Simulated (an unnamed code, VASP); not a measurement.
## Cross-check of AlAs between VASP and the unnamed code

One calculation is typed for both programs; each brings its own data sets. How far apart do they land? The cell is taken from a series of runs on this material, whose earlier steps may have relaxed, scaled, displaced or heated it; both programs get it as it stands.

Program: the unnamed code. Level of theory: plane waves, with VASP 6.6.1 beside it; PBE. Results are calculated unless marked as measured.

## Step 1: Set-up

Symmetry: I-4m2, No. 119, tetragonal system. The conventional cell has a = 4.064 Å, b = 4.064 Å, c = 5.671 Å, α = 90.00°, β = 90.00°, γ = 90.00°. Al has 4 As at 2.48 Å nearest. Nearest to As lie 4 Al at 2.48 Å. Farther neighbours are not listed.

## Step 2: unnamed code: zone-centre phonons, PBE

The unnamed code runs on its PAW soft_1 files.

Second derivatives magnify differences that forces hide, and they need a tight electronic threshold.

File input.yaml:

```yaml
crystal:
  lattice:
    - [0.0, 2.8734037171, 2.8353790883]
    - [2.8734037171, 0.0, 2.8353790883]
    - [2.8734037171, 2.8734037171, 0.0]
  atoms:
    - { symbol: Al, position: [0.0, 0.0, 0.0] }
    - { symbol: As, position: [0.75, 0.75, 0.75] }
kpoints:
  mp_grid: { grid: [12, 12, 12] }
hamiltonian:
  xc: pbe
  pseudopotentials: { kind: paw, paw: { folder: soft_1 } }
scf:
  occupations: { method: fixed }
output:
  eigenvalues: true
phonons:
  method: dfpt
  dielectric: true
  rigid_motions: translations
```

On the command line:

```bash
> dft run input.yaml --threads 4 --pin off --max-ram 10240MiB --backend cpu --events-out ev --progress --plain --runs-dir out
```

Numbers of over 12 decimals in the logs are rounded to 6 here.

Log:

```text
Engine: dft, aarch64-unknown-linux-gnu
Pseudopotentials: kind: paw
Pseudopotential: Al, paw, valence charge 3, recommended cutoff 420 eV (normal), soft_1/Al.paw
Pseudopotential: As, paw, valence charge 15, recommended cutoff 420 eV (normal), soft_1/As.paw
Functional definition: PBE
  parameter kappa = 0.804
  parameter beta = 0.066725
  exchange = pbe_x(kappa = kappa, mu = beta*pi^2/3)
  correlation = pbe_c(beta = beta)
Crystal: 2 atoms, lattice volume = 46.820 Å³
Basis set: ecut = 420 eV, 925 PW (Γ), exchange–correlation on 60×60×60 points (8 copies of the dense FFT grid, shifted against one another)
Bands: 13, of which v1, the nominal top of the filled ones, is band 9 counted from 1 (8 counted from 0)
Symmetry: 8 space group operations
k-points: 868 of 1728 (irreducible under 1 space group operation, time reversal used)
Non-local potential: Al, projectors of the file, l = 0: 2, l = 1: 2, l = 2: 1
Non-local potential: As, projectors of the file, l = 0: 2, l = 1: 2, l = 2: 3, l = 3: 1
PAW form: soft (Blöchl's): semilocal exchange-correlation on the pseudo side does not see the compensation charge
PAW one-centre angular grid: Al, 110 points (default); XC on 64 Gauss nodes
PAW one-centre angular grid: As, 590 points (default); XC on 64 Gauss nodes
Initial density: superposition of atomic densities (chi_scale 0.1, normalization cell, long waves kept (reshape's long-wave potential 0.00 eV rms))
Initial wavefunctions: pseudopotential atomic-orbital guess
Functional: x = pbe(κ = 0.804, μ = 0.219515), c = pbe(β = 0.066725)
SCF iter   1: F=—  HF=-5394.743355 eV  |F-HF|=—  |Δ(HF+E_count)|=         —  Δρ=3.52e-2  dr2=6.57e-1  ethr=3.10e-3  ⟨swp⟩=4.6  Hψ=58084  notcnv=0  defer=1546
preconditioner: auto → none  [insulator: Δε(μ)=1.769 eV  Ē_g=9.927 eV  n_scr=14 (ndim 8)  ℏωp=15.3 eV  f_vac=0.000  ε∞_Penn≈3.4]
SCF iter   2: F=—  HF=-5394.633705 eV  |F-HF|=—  |Δ(HF+E_count)|=   1.10e-1  Δρ=1.62e-2  dr2=9.20e-2  ethr=3.10e-3  ⟨swp⟩=2.1  Hψ=20352  notcnv=0  defer=1610
SCF iter   3: F=—  HF=-5394.625973 eV  |F-HF|=—  |Δ(HF+E_count)|=   7.73e-3  Δρ=4.25e-3  dr2=9.91e-3  ethr=5.11e-4  ⟨swp⟩=3.0  Hψ=20927  notcnv=0  defer=1641
SCF iter   4: F=—  HF=-5394.623256 eV  |F-HF|=—  |Δ(HF+E_count)|=   2.72e-3  Δρ=7.79e-4  dr2=1.49e-4  ethr=5.50e-5  ⟨swp⟩=2.0  Hψ=20843  notcnv=0  defer=1728
SCF iter   5: F=—  HF=-5394.623303 eV  |F-HF|=—  |Δ(HF+E_count)|=   4.72e-5  Δρ=2.00e-4  dr2=7.51e-6  ethr=8.27e-7  ⟨swp⟩=2.2  Hψ=15436  notcnv=0  defer=1736
SCF iter   6: F=—  HF=-5394.623310 eV  |F-HF|=—  |Δ(HF+E_count)|=   6.77e-6  Δρ=2.21e-5  dr2=1.20e-7  ethr=4.17e-8  ⟨swp⟩=2.1  Hψ=14005  notcnv=0
SCF iter   7: F=—  HF=-5394.623310 eV  |F-HF|=—  |Δ(HF+E_count)|=   1.62e-7  Δρ=1.71e-6  dr2=1.64e-9  ethr=6.65e-10  ⟨swp⟩=2.0  Hψ=19096  notcnv=0
SCF iter   8: F=-5394.623310 eV  HF=-5394.623310 eV  |F-HF|=2.36e-11  |Δ(HF+E_count)|=   1.77e-9  Δρ=1.99e-7  dr2=1.81e-11  ethr=1.00e-12  ⟨swp⟩=8.2  Hψ=69407  notcnv=0
SCF 1 converged in 8 iterations: F = -5394.623310 eV  dr2 = 1.81e-11
  greatest PAW one-centre occupation: 0.999 electrons in one spin orbital (limit 2), on the As atom at site 1 (counted from 0), in its partial waves of l = 2
NSCF: frozen V_eff on 3 k-points
DFPT response loops at Γ: preconditioner auto → none (the input reference at scf.mixing.eps_inf says where Resta's filter doesn't serve); β = 0.50; Broyden in place of MSR1
── the response to a field inside a basis, on 12×12×12 k-points: an SCF that follows is theirs, and a resumed run solves both again ──
Bands: 10, of which v1, the nominal top of the filled ones, is band 9 counted from 1 (8 counted from 0)
k-points: 468 of 1728 (irreducible under 2 space group operations, time reversal used)
Initial density: handed on by an earlier stage of this run
Initial wavefunctions: pseudopotential atomic-orbital guess (no wavefunctions were taken with the density)
Eigensolver: Dense (468 Hₖ)
SCF iter   1: F=—  HF=-5394.622205 eV  |F-HF|=—  |Δ(HF+E_count)|=         —  Δρ=6.42e-5  dr2=7.09e-7  ethr=1.00e-1
preconditioner: auto → none  [insulator: Δε(μ)=1.521 eV  Ē_g=7.579 eV  n_scr=14 (ndim 8)  ℏωp=15.3 eV  f_vac=0.006  ε∞_Penn≈5.1]
SCF iter   2: F=—  HF=-5394.622206 eV  |F-HF|=—  |Δ(HF+E_count)|=   7.07e-7  Δρ=3.57e-5  dr2=2.45e-7  ethr=3.94e-9
SCF iter   3: F=-5394.622206 eV  HF=-5394.622206 eV  |F-HF|=1.21e-8  |Δ(HF+E_count)|=   3.45e-7  Δρ=8.05e-6  dr2=2.41e-8  ethr=1.36e-9
SCF 1 converged in 3 iterations: F = -5394.622206 eV  dr2 = 2.41e-8
DFPT response loops at Γ: mixed as the last ones told, above
WARN: field response: ε∞ stands inside a basis, on 12×12×12 points; the force constants stand on the 12×12×12 k-mesh, whose period is 13.29 times the interband length at k = (0.0000, 0.0000, 0.0000), direct gap 1.763 eV, under 14: take them and everything formed from them as unconverged, and compare with a denser kpoints.mp_grid
SCF converged after 8 iterations
Free energy (F): -5394.623310 eV
Harris-Foulkes:  -5394.623310 eV  (|F-HF|=2.36e-11)
Internal energy: -5394.623310 eV  (E = F + TS)
E sigma→0 (E₀):  -5394.623310 eV
Fermi energy:    5.814971 eV
--- Per-component energies (eV) ---
  E_band       = -276.505993
  E_kinetic    = 120.046621
  E_local      = -2404.534540  (includes V_loc(G=0)·N_el)
  E_nonlocal   = -383.256176
  E_hartree    = 1304.961620
  E_xc         = -107.932101
  E_vxc        = -102.706987  (∫ρ·V_xc dr)
  E_paw        = -2482.969603  (= ΣΔE_a)
  E_vpaw       = -115.978421  (= ΣTr[D̂ρ^β])
  E_aug_tail   = -0.000007  (compensation charges beyond the density's cutoff)
  E_ewald      = -1440.939125
  E_smearing   = -0.000000  (= −TS)
  E_closure    = 0.000000  (closes the sum)
  Σ components = -5394.623310   (vs F -5394.623310, Δ=0.00e0)
--- Band table (eV; the first three rows and the last of 868) ---
  k-point 0: bands = [... 5 lower, -5.9134, 5.7521, 5.7521, 5.8150, 7.5777, 10.0077, 10.0299, 10.0299]
  k-point 1: bands = [... 5 lower, -5.8477, 4.9841, 5.6758, 5.7240, 8.1300, 10.1077, 10.1617, 10.1638]
  k-point 2: bands = [... 5 lower, -5.6571, 3.6990, 5.4892, 5.5502, 8.4357, 10.4428, 10.4444, 10.8371]
  k-point 867: bands = [... 5 lower, -4.5713, 0.3541, 4.9230, 5.0256, 7.8014, 10.3896, 10.4962, 13.4681]
--- Phonons (Γ-DFPT): 4 representative perturbations + reference, on 868 of 1728 k-points (Σ response iterations 12) ---
  k mesh reduced under 1 symmetry operation, with k and −k counted as one. Each operation leaves every solved perturbation unchanged. A smaller set is not considered because the run solves the response to a homogeneous field
  ASR residual: 1.164e-4 → 0.000e0 eV/Å²; symmetrization residual: 1.033e-6 eV/Å²
  ASR residual per site (eV/Å²): 1.20e-5 1.16e-4
  Γ frequencies (cm⁻¹): 0.00 0.00 0.00 345.91 347.09 347.09
  ε∞ (high-frequency dielectric tensor):
        9.500028     0.000000     0.000000
        0.000000     9.500028     0.000000
        0.000000     0.000000     9.425204
  ε⁰ (static dielectric tensor: ions relaxed, cell fixed):
       11.590457     0.000000     0.000000
        0.000000    11.590457     0.000000
        0.000000     0.000000    11.414119
  ε⁰ − ε∞ (ionic part):
        2.090429     0.000000     0.000000
        0.000000     2.090429     0.000000
        0.000000     0.000000     1.988914
  softest optical mode at Γ: 345.91 cm⁻¹; the repairs (sum rule, projections) moved no ω² at Γ by more than (0.70 cm⁻¹)²
  Born effective charges Z* (e; rows j = field, columns β = displacement):
    site 0:
         2.18028   -0.00000    0.00000
         0.00000    2.18028   -0.00000
        -0.00000    0.00000    2.11945
    site 1:
        -2.18028    0.00000   -0.00000
        -0.00000   -2.18028    0.00000
         0.00000   -0.00000   -2.11945
  Z* charge neutrality: 1.355e-4 e pre-enforcement
  solved inside a basis spanned on kpoints, on 12×12×12 k-points, its susceptibility summed on 16×16×16: ε∞ is read to err by 2.8e-2, Z* by 1.6e-2 e (field_mesh: kpoints solves on kpoints); Z* is corrected for what the basis lacks
  optical modes at Γ without the LO–TO term, one row a degenerate level:
      ω (cm⁻¹)  modes    IR ((D/Å)²/amu)
        345.91      1             5.2242
        347.09      2            11.0568
  optical modes at Γ + LO–TO along q̂ = [1.0000, 0.0000, 0.0000]:
      ω (cm⁻¹)  modes    IR ((D/Å)²/amu)
        345.91      1             5.2242
        347.09      1             5.5284
        383.38      1             5.5284
  optical modes at Γ + LO–TO along q̂ = [0.0000, 1.0000, 0.0000]:
      ω (cm⁻¹)  modes    IR ((D/Å)²/amu)
        345.91      1             5.2242
        347.09      1             5.5284
        383.38      1             5.5284
  optical modes at Γ + LO–TO along q̂ = [0.0000, 0.0000, 1.0000]:
      ω (cm⁻¹)  modes    IR ((D/Å)²/amu)
        347.09      2            11.0568
        380.66      1             5.2242
```

Elapsed: 2 min, on 4 threads of Arm Neoverse V2, shared host; peak memory 2 GiB.

In the SCF lines HF is the Harris–Foulkes energy and dr2 the Hartree energy of the density residual, in eV; the loop may stop once dr2 is under the threshold and the program's other checks hold. Hψ counts applications of the Hamiltonian.

(Continued in part 2 of 2.)

[Lines on the potential files, build, host, timing and source positions are cut from VASP's logs without a mark.]

[Logs are printed without paths, hosts, clocks, repeated set-up lines and the standing remarks that a program may print on its own settings, such as how far it seeks lower states.]

[Hosts, paths, dates, database ids (printed as entryN), source tags and the programs' standing remarks are cut or masked in the printed files.]

[VASP runs that did not converge can be left out without a line of their own.]
